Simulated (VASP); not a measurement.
# B2Ru (Pmmn) in VASP: further runs

The runs below take B2Ru through single point, with r2SCAN.

All numbers are computed with VASP 6.6.1; they aren't measurements. Logs are shortened: lines on timing, memory, paths and dates and some standing lists are left out, and cuts for length are marked.

## 1. The cell of the first run

It takes space group Pmmn (No. 59, orthorhombic). The conventional cell has a = 2.797 Å, b = 4.550 Å, c = 3.973 Å, α = 90.00°, β = 90.00°, γ = 90.00°. Within 2.4 Å of B (site symmetry m) lie 3 B at 1.78 to 1.84 Å and 4 Ru at 2.13 to 2.22 Å. Ru (site symmetry mm2) has 8 B at 2.13 to 2.22 Å and 2 Ru at 2.80 Å within 2.8 Å.

## 2. Single point, r2SCAN (volume scaled by 0.94, then relaxed in part)

Input file POSCAR:

```
B2Ru
1.0
    2.7965461850      0.0000000000      0.0000000000
    0.0000000000      4.5498423906      0.0000000000
    0.0000000000      0.0000000000      3.9733262995
B Ru
4 2
Direct
    0.0000000000      0.8047536488      0.3632495816
    0.0000000000      0.1952463512      0.3632495816
    0.5000000000      0.3047536488      0.6367504184
    0.5000000000      0.6952463512      0.6367504184
    0.0000000000      0.0000000000      0.8504712968
    0.5000000000      0.5000000000      0.1495287032
```

Input file INCAR.step1:

```
SYSTEM = B2Ru
ALGO = Normal
EDIFF = 1E-4
ENCUT = 520
GGA = PE
ISMEAR = 0
LASPH = .True.
LCHARG = .False.
LREAL = .False.
LWAVE = .True.
NBANDS = 29
NELM = 80
PREC = Accurate
SIGMA = 0.1
```

Input file INCAR.step2:

```
SYSTEM = B2Ru
ALGO = Normal
EDIFF = 1E-6
ENCUT = 520
ISIF = 2
ISMEAR = 0
ISTART = 1
LASPH = .True.
LCHARG = .False.
LMIXTAU = .True.
LREAL = .False.
LWAVE = .False.
METAGGA = R2SCAN
NBANDS = 29
NELM = 80
PREC = Accurate
SIGMA = 0.1
```

Input file KPOINTS:

```
k-points
0
Gamma
  12 8 10
  0 0 0
```

Potentials or basis: VASP PAW PBE potentials, release 64 (B, Ru_pv).

Started as:

```console
cat potpaw_PBE.64/B/POTCAR potpaw_PBE.64/Ru_pv/POTCAR > POTCAR
cp INCAR.step1 INCAR
mpirun -np 1 vasp_std > vasp.out
cp INCAR.step2 INCAR
mpirun -np 1 vasp_std > vasp.out
```

OUTCAR:

```text
SYSTEM = B2Ru
   EDIFF = 1E-6
   ENCUT = 520
   ISIF = 2
   ISMEAR = 0
   ISTART = 1
   LASPH = .True.
   LREAL = .False.
   METAGGA = R2SCAN
   NELM = 80
   PREC = Accurate

 ion  position               nearest neighbor table
   1  0.000  0.805  0.363-   2 1.78   4 1.84   4 1.84   5 2.13   6 2.14   6 2.14   5 2.22
   2  0.000  0.195  0.363-   1 1.78   3 1.84   3 1.84   5 2.13   6 2.14   6 2.14   5 2.22
   3  0.500  0.305  0.637-   4 1.78   2 1.84   2 1.84   6 2.13   5 2.14   5 2.14   6 2.22
   4  0.500  0.695  0.637-   3 1.78   1 1.84   1 1.84   6 2.13   5 2.14   5 2.14   6 2.22
   5  0.000  0.000  0.850-   1 2.13   2 2.13   3 2.14   4 2.14   3 2.14   4 2.14   1 2.22   2 2.22
                             6 2.92   6 2.92   6 2.92   6 2.92
   6  0.500  0.500  0.150-   3 2.13   4 2.13   1 2.14   2 2.14   1 2.14   2 2.14   3 2.22   4 2.22
                             5 2.92   5 2.92   5 2.92   5 2.92

  LATTYP: Found a simple orthorhombic cell.
 ALAT       =     2.7965461850
 B/A-ratio  =     1.4207976685
 C/A-ratio  =     1.6269505632

  Lattice vectors:

 A1 = (  -2.7965461850,   0.0000000000,   0.0000000000)
 A2 = (   0.0000000000,   0.0000000000,   3.9733262995)
 A3 = (   0.0000000000,   4.5498423906,   0.0000000000)

Analysis of symmetry for initial positions (statically):
=====================================================================
 Subroutine PRICEL returns:
 Original cell was already a primitive cell.

 Routine SETGRP: Setting up the symmetry group for a
 simple orthorhombic supercell.

 Subroutine GETGRP returns: Found  8 space group operations
 (whereof  4 operations were pure point group operations)
 out of a pool of  8 trial point group operations.

The static configuration has the point symmetry C_2v.
 The point group associated with its full space group is D_2h.

Analysis of symmetry for dynamics (positions and initial velocities):
=====================================================================
 Subroutine PRICEL returns:
 Original cell was already a primitive cell.

 Routine SETGRP: Setting up the symmetry group for a
 simple orthorhombic supercell.

 Subroutine GETGRP returns: Found  8 space group operations
 (whereof  4 operations were pure point group operations)
 out of a pool of  8 trial point group operations.

The dynamic configuration has the point symmetry C_2v.
 The point group associated with its full space group is D_2h.

 Subroutine INISYM returns: Found  8 space group operations
 (whereof  4 operations are pure point group operations),
 and found     1 'primitive' translations

----------------------------------------------------------------------------------------

                                     Primitive cell

  volume of cell :      50.5560

  direct lattice vectors                    reciprocal lattice vectors
     2.796546185  0.000000000  0.000000000     0.357583939  0.000000000  0.000000000
     0.000000000  4.549842391  0.000000000     0.000000000  0.219787833  0.000000000
     0.000000000  0.000000000  3.973326300     0.000000000  0.000000000  0.251678298

  length of vectors
     2.796546185  4.549842391  3.973326300     0.357583939  0.219787833  0.251678298

  position of ions in fractional coordinates (direct lattice)
     0.000000000  0.804753649  0.363249582
     0.000000000  0.195246351  0.363249582
     0.500000000  0.304753649  0.636750418
     0.500000000  0.695246351  0.636750418
     0.000000000  0.000000000  0.850471297
     0.500000000  0.500000000  0.149528703

  ion indices of the primitive-cell ions
   primitive index   ion index
                 1           1
                 2           2
                 3           3
                 4           4
                 5           5
                 6           6

----------------------------------------------------------------------------------------

 KPOINTS: k-points

Automatic generation of k-mesh.
 Grid dimensions read from file:
 generate k-points for:   12    8   10

 Generating k-lattice:

  Cartesian coordinates                     Fractional coordinates (reciprocal lattice)
     0.029798662  0.000000000  0.000000000     0.083333333  0.000000000  0.000000000
     0.000000000  0.027473479  0.000000000     0.000000000  0.125000000  0.000000000
     0.000000000  0.000000000  0.025167830     0.000000000  0.000000000  0.100000000

  Length of vectors
     0.029798662  0.027473479  0.025167830

  Shift w.r.t. Gamma in fractional coordinates (k-lattice)
     0.000000000  0.000000000  0.000000000

 Subroutine IBZKPT returns following result:
 ===========================================

 Found    210 irreducible k-points:

 Following reciprocal coordinates:
            Coordinates               Weight
  0.000000  0.000000  0.000000      1.000000
  0.083333  0.000000  0.000000      2.000000
  0.166667  0.000000  0.000000      2.000000
  0.250000  0.000000  0.000000      2.000000
  0.333333  0.000000  0.000000      2.000000
  0.416667  0.000000  0.000000      2.000000
[... 16 lines left out ...]
  0.083333  0.375000  0.000000      4.000000
  0.166667  0.375000  0.000000      4.000000
 [... further k-points ...]
   k-points           NKPTS =    210   k-points in BZ     NKDIM =    210   number of bands    NBANDS=     29
   number of dos      NEDOS =    301   number of ions     NIONS =      6
   total plane-waves  NPLWV =  25920
   dimension x,y,z NGX =    24 NGY =   36 NGZ =   30
   dimension x,y,z NGXF=    48 NGYF=   72 NGZF=   60
   ions per type =               4   2
   NGX,Y,Z   is equivalent  to a cutoff of  14.27, 13.15, 12.55 a.u.
   NGXF,Y,Z  is equivalent  to a cutoff of  28.53, 26.31, 25.10 a.u.
 SYSTEM =  B2Ru
   PREC   = accura    normal or accurate (medium, high low for compatibility)
   ISTART =      1    job   : 0-new  1-cont  2-samecut
   ICHARG =      0    charge: 1-file 2-atom 10-const
   ISPIN  =      1    spin polarized calculation?
   LNONCOLLINEAR =      F non collinear calculations
   LSORBIT =      F    spin-orbit coupling
   LASPH  =      T    aspherical Exc in radial PAW
   ENCUT  =  520.0 eV  38.22 Ry    6.18 a.u.   5.20  8.46  7.39*2*pi/ulx,y,z
   NELM   =     80;   NELMIN=  2; NELMDL=  0     # of ELM steps
   EDIFF  = 0.1E-05   stopping-criterion for ELM
   LREAL  =      F    real-space projection
   EDIFFG = 0.1E-04   stopping-criterion for IOM
   NSW    =      0    number of steps for IOM
   IBRION =     -1    ionic relax: 0-MD 1-quasi-New 2-CG
   NFREE  =      0    steps in history (QN), initial steepest desc. (CG)
   ISIF   =      2    stress and relaxation
   ISYM   =      2    0-nonsym 1-usesym 2-fastsym
   POTIM  = 0.5000    time-step for ionic-motion
   TEBEG  =    0.0;   TEEND  =   0.0 temperature during run
   PSTRESS=    0.0 pullay stress
   NELECT =      40.0000    total number of electrons
   NUPDOWN=      -1.0000    fix difference up-down
   EMIN   =  10.00;   EMAX   =-10.00  energy-range for DOS
   EFERMI =   0.00;   METHOD = LEGACY
   ISMEAR =     0;   SIGMA  =   0.10  broadening in eV -4-tet -1-fermi 0-gaus
   EFERMI_NEDOS =   21; number of points for ismear=-14 and -15
   IALGO  =     38    algorithm
   IMIX   =      4    mixing-type and parameters
     AMIX     =   0.40;   BMIX     =  1.00
     AMIX_MAG =   1.60;   BMIX_MAG =  1.00
  volume/ion in A,a.u.               =       8.43        56.86
  Fermi-wavevector in a.u.,A,eV,Ry     =   1.514156  2.861340 31.193649  2.292669
  Thomas-Fermi vector in A             =   2.623851
   LORBIT       =      0    0 simple, 1 ext, 2 COOP (PROOUT), +10 PAW based schemes
   METAGGA = R2SCAN    functional components
   LHFCALC =     F    Hartree Fock is set to
   AEXX    =    0.0000 exact exchange contribution
   IVDW    =     0    specifies the selected vdW correction
   LEPSILON=     F    determine dielectric tensor
   LRPA    =     F    only Hartree local field effects (RPA)
 non-spin polarized calculation
 Gauss-broadening in eV      SIGMA  =   0.10
  energy-cutoff  :      520.00
  volume of cell :       50.56
 maximum number of plane-waves:      1390
 NGX is ok and might be reduce to    24
   NGX = 11   NGY = 17   NGZ = 15

 number of electron      39.9999998 magnetization

 Free energy of the ion-electron system (eV)
  ---------------------------------------------------
  ext. energy  EPLUGINS =         0.00000000
  ---------------------------------------------------
  free energy    TOTEN  =       -81.87584106 eV

  energy without entropy =      -81.86932228  energy(sigma->0) =      -81.87258167

 E-fermi :  11.5358     XC(G=0): -14.5532

 val. band max:       11.5298470249   @ k =   0.2500   0.0000   0.3000
 cond. band min:      11.5396890897   @ k =   0.3333   0.1250   0.3000
 fundamental gap:      0.0098420648
 Fermi energy:        11.5358131611

 k-point     1 :       0.0000    0.0000    0.0000
  band No.  band energies     occupation
      1     -33.9308      2.00000
      2     -33.8801      2.00000
      3     -33.7532      2.00000
      4     -33.4273      2.00000
      5     -33.3599      2.00000
      6     -33.2715      2.00000
[... 21 lines left out ...]
     28      19.3221      0.00000
     29      19.5462      0.00000

 k-point     2 :       0.0833    0.0000    0.0000
  band No.  band energies     occupation
      1     -33.9271      2.00000
      2     -33.8786      2.00000
      3     -33.7443      2.00000
      4     -33.4294      2.00000
      5     -33.3873      2.00000
      6     -33.3027      2.00000
[... 21 lines left out ...]
     28      19.5472      0.00000
     29      19.6653      0.00000

 k-point     3 :       0.1667    0.0000    0.0000
  band No.  band energies     occupation
      1     -33.9170      2.00000
      2     -33.8750      2.00000
      3     -33.7188      2.00000
      4     -33.4611      2.00000
      5     -33.4360      2.00000
      6     -33.3875      2.00000
[... 21 lines left out ...]
     28      19.5434      0.00000
     29      20.2868      0.00000

 k-point     4 :       0.2500    0.0000    0.0000
  band No.  band energies     occupation
      1     -33.9034      2.00000
      2     -33.8721      2.00000
      3     -33.6801      2.00000
      4     -33.5584      2.00000
      5     -33.5022      2.00000
      6     -33.4489      2.00000
[... 21 lines left out ...]
     28      19.5400      0.00000
     29      19.9681      0.00000

 k-point     5 :       0.3333    0.0000    0.0000
  band No.  band energies     occupation
      1     -33.8908      2.00000
      2     -33.8734      2.00000
      3     -33.6494      2.00000
      4     -33.6335      2.00000
      5     -33.6148      2.00000
      6     -33.4697      2.00000
[... 21 lines left out ...]
     28      19.5155      0.00000
     29      19.6381      0.00000
[... 510 lines left out ...]
     28      19.4854      0.00000
     29      19.5881      0.00000

 k-point    22 :       0.0000    0.3750    0.0000
  band No.  band energies     occupation
      1     -33.9316      2.00000
      2     -33.9205      2.00000
      3     -33.6293      2.00000
      4     -33.5130      2.00000
      5     -33.3327      2.00000
      6     -33.2989      2.00000
[... 21 lines left out ...]
     28      19.5483      0.00000
     29      19.9345      0.00000

 k-point    23 :       0.0833    0.3750    0.0000
  band No.  band energies     occupation
      1     -33.9273      2.00000
      2     -33.9161      2.00000
      3     -33.6288      2.00000
      4     -33.5166      2.00000
      5     -33.3585      2.00000
      6     -33.3251      2.00000
[... 21 lines left out ...]
     28      19.5488      0.00000
     29      19.8622      0.00000

 k-point    24 :       0.1667    0.3750    0.0000
  band No.  band energies     occupation
      1     -33.9155      2.00000
      2     -33.9039      2.00000
      3     -33.6315      2.00000
      4     -33.5348      2.00000
      5     -33.4235      2.00000
      6     -33.3884      2.00000
[... 21 lines left out ...]
     28      19.5474      0.00000
     29      19.5522      0.00000

 [... further k-points ...]

------------------------ aborting loop because EDIFF is reached ----------------------------------------

  FORCE on cell =-STRESS in cart. coord.  units (eV):
  Direction    XX          YY          ZZ          XY          YZ          ZX
  --------------------------------------------------------------------------------------
  -------------------------------------------------------------------------------------
  Total        6.7696955      6.7547543      6.7386425      0.0000000      0.0000000      0.0000000
  in kB      214.5394370    214.0659346    213.5553318      0.0000000      0.0000000      0.0000000
  external PRESSURE =     214.0535678 kB  Pullay stress =       0.0000000 kB

 VOLUME and BASIS-vectors are now :
 -----------------------------------------------------------------------------
  energy-cutoff  :      520.00
  volume of cell :       50.56
      direct lattice vectors                 reciprocal lattice vectors
     2.796546185  0.000000000  0.000000000     0.357583939  0.000000000  0.000000000
     0.000000000  4.549842391  0.000000000     0.000000000  0.219787833  0.000000000
     0.000000000  0.000000000  3.973326300     0.000000000  0.000000000  0.251678298

 POSITION                                       TOTAL-FORCE (eV/Angst)
 -----------------------------------------------------------------------------------
      0.00000      3.66150      1.44331         0.000000      0.008282      0.006929
      0.00000      0.88834      1.44331         0.000000     -0.008282      0.006929
      1.39827      1.38658      2.53002        -0.000000      0.008282     -0.006929
      1.39827      3.16326      2.53002         0.000000     -0.008282     -0.006929
      0.00000      0.00000      3.37920         0.000000      0.000000      0.020299
      1.39827      2.27492      0.59413         0.000000      0.000000     -0.020299
 -----------------------------------------------------------------------------------
    total drift:                                0.000000     -0.000000     -0.000000

  FREE ENERGIE OF THE ION-ELECTRON SYSTEM (eV)
  ---------------------------------------------------
  free  energy   TOTEN  =       -81.8758410570 eV

  energy  without entropy=      -81.8693222818  energy(sigma->0) =      -81.87258167
```

Run time: 14 min. Hardware: 1 thread of Intel Xeon 6975P-C, shared host; peak memory 0.36 GiB.

Results:

* Free energy: -81.8758 eV
* Pressure: 21.4 GPa
* Largest force: 0.020 eV/Å
* Band gap on the k mesh: zero (band 20 reaches 12.58 eV, above the bottom of band 21 at 10.90 eV)

Forces in eV/Å, atoms in the order of the input:
```
B    0.000  0.008  0.007
B    0.000 -0.008  0.007
B    0.000  0.008 -0.007
B    0.000 -0.008 -0.007
Ru   0.000  0.000  0.020
Ru   0.000  0.000 -0.020
```

Levels at points of the mesh, in eV from the Fermi level:
| k point | band 16 | band 17 | band 18 | band 19 | band 20 | band 21 | band 22 | band 23 | band 24 | band 25 |
| --- | --- | --- | --- | --- | --- | --- | --- | --- | --- | --- |
| (0.00, 0.00, 0.00) | -3.64 | -3.44 | -2.47 | -2.06 | -1.25 | 0.02 | 2.01 | 4.47 | 4.67 | 4.96 |
| (0.50, 0.00, 0.00) | -5.61 | -2.53 | -2.53 | 0.71 | 0.71 | 1.95 | 1.95 | 1.99 | 1.99 | 7.19 |
| (0.00, 0.50, 0.00) | -3.78 | -3.28 | -3.28 | -2.55 | -2.55 | 2.54 | 2.54 | 2.84 | 2.84 | 5.34 |
| (0.50, 0.50, 0.00) | -4.27 | -4.17 | -4.17 | -0.36 | -0.36 | 1.74 | 1.74 | 3.86 | 3.86 | 5.80 |
| (0.00, 0.00, 0.50) | -3.35 | -2.94 | -2.69 | -2.17 | -2.14 | -0.63 | 0.80 | 3.19 | 4.56 | 5.07 |
| (0.50, 0.00, 0.50) | -4.95 | -3.39 | -3.39 | -0.24 | -0.24 | -0.16 | -0.16 | 1.34 | 1.34 | 7.03 |
| (0.00, 0.50, 0.50) | -4.64 | -3.07 | -3.07 | -1.55 | -1.55 | 0.44 | 0.44 | 3.02 | 3.02 | 6.07 |
| (0.50, 0.50, 0.50) | -3.86 | -3.54 | -3.54 | -2.78 | -2.78 | 1.12 | 1.12 | 1.20 | 1.20 | 6.66 |

Caveat: the PAW data sets were made with another functional, which shifts forces and pressure a little.

## 3. Single point, r2SCAN (volume scaled by 0.97, then relaxed in part)

Input file POSCAR:

```
B2Ru
1.0
    2.8340603648      0.0000000000      0.0000000000
    0.0000000000      4.5951554109      0.0000000000
    0.0000000000      0.0000000000      4.0059650951
B Ru
4 2
Direct
    0.0000000000      0.8042174466      0.3629372244
    0.0000000000      0.1957825534      0.3629372244
    0.5000000000      0.3042174466      0.6370627756
    0.5000000000      0.6957825534      0.6370627756
    0.0000000000      0.0000000000      0.8486149592
    0.5000000000      0.5000000000      0.1513850408
```

Input file INCAR.step1:

```
SYSTEM = B2Ru
ALGO = Normal ; EDIFF = 1E-4
ENCUT = 520 ; GGA = PE
ISMEAR = 0 ; LASPH = .True.
LCHARG = .False. ; LREAL = .False.
LWAVE = .True. ; NBANDS = 29
NELM = 80 ; PREC = Accurate
SIGMA = 0.1
```

Input file INCAR.step2:

```
SYSTEM = B2Ru
ALGO = Normal ; EDIFF = 1E-7
ENCUT = 520 ; ISIF = 2
ISMEAR = 0 ; ISTART = 1
LASPH = .True. ; LCHARG = .False.
LMIXTAU = .True. ; LREAL = .False.
LWAVE = .False. ; METAGGA = R2SCAN
NBANDS = 29 ; NELM = 80
PREC = Accurate ; SIGMA = 0.1
```

KPOINTS is that of step 2.

Potentials or basis: VASP PAW PBE potentials, release 64 (B, Ru_pv).

Started as:

```console
cat potpaw_PBE.64/B/POTCAR potpaw_PBE.64/Ru_pv/POTCAR > POTCAR
cp INCAR.step1 INCAR
mpirun -np 1 vasp_std > vasp.out
cp INCAR.step2 INCAR
mpirun -np 1 vasp_std > vasp.out
```

Wall time 17 min (1 thread of Intel Xeon 6975P-C, shared host); peak memory 0.36 GiB.

The run converged. Its results:

| Quantity | Value |
| --- | --- |
| Free energy | -82.0342 eV |
| Pressure | 10.2 GPa |
| Largest force | 0.024 eV/Å |
| Band gap on the k mesh | zero (band 20 reaches 12.00 eV, above the bottom of band 21 at 10.43 eV) |

Forces in eV/Å, atoms in the order of the input:
```
B    0.000  0.018  0.001
B    0.000 -0.018  0.001
B    0.000  0.018 -0.001
B    0.000 -0.018 -0.001
Ru   0.000  0.000  0.024
Ru   0.000  0.000 -0.024
```

Stress tensor (GPa, compression positive):
```
10.25  0.00  0.00
 0.00 10.20  0.00
 0.00  0.00 10.06
```

Levels at points of the mesh, in eV from the Fermi level:
| k point | band 18 | band 19 | band 20 | band 21 | band 22 | band 23 |
| --- | --- | --- | --- | --- | --- | --- |
| (0.00, 0.00, 0.00) | -2.37 | -1.99 | -1.25 | 0.04 | 1.97 | 4.41 |
| (0.50, 0.00, 0.00) | -2.45 | 0.63 | 0.63 | 1.89 | 1.89 | 1.92 |
| (0.00, 0.50, 0.00) | -3.14 | -2.47 | -2.47 | 2.50 | 2.50 | 2.80 |
| (0.50, 0.50, 0.00) | -4.00 | -0.34 | -0.34 | 1.65 | 1.65 | 3.73 |
| (0.00, 0.00, 0.50) | -2.67 | -2.08 | -2.04 | -0.60 | 0.90 | 3.10 |
| (0.50, 0.00, 0.50) | -3.25 | -0.21 | -0.21 | -0.14 | -0.14 | 1.23 |
| (0.00, 0.50, 0.50) | -2.92 | -1.51 | -1.51 | 0.45 | 0.45 | 2.96 |
| (0.50, 0.50, 0.50) | -3.43 | -2.70 | -2.70 | 1.03 | 1.03 | 1.20 |

Caveat: the PAW data sets were made with another functional, which shifts forces and pressure a little.

(Part 1 of 2 ends here.)
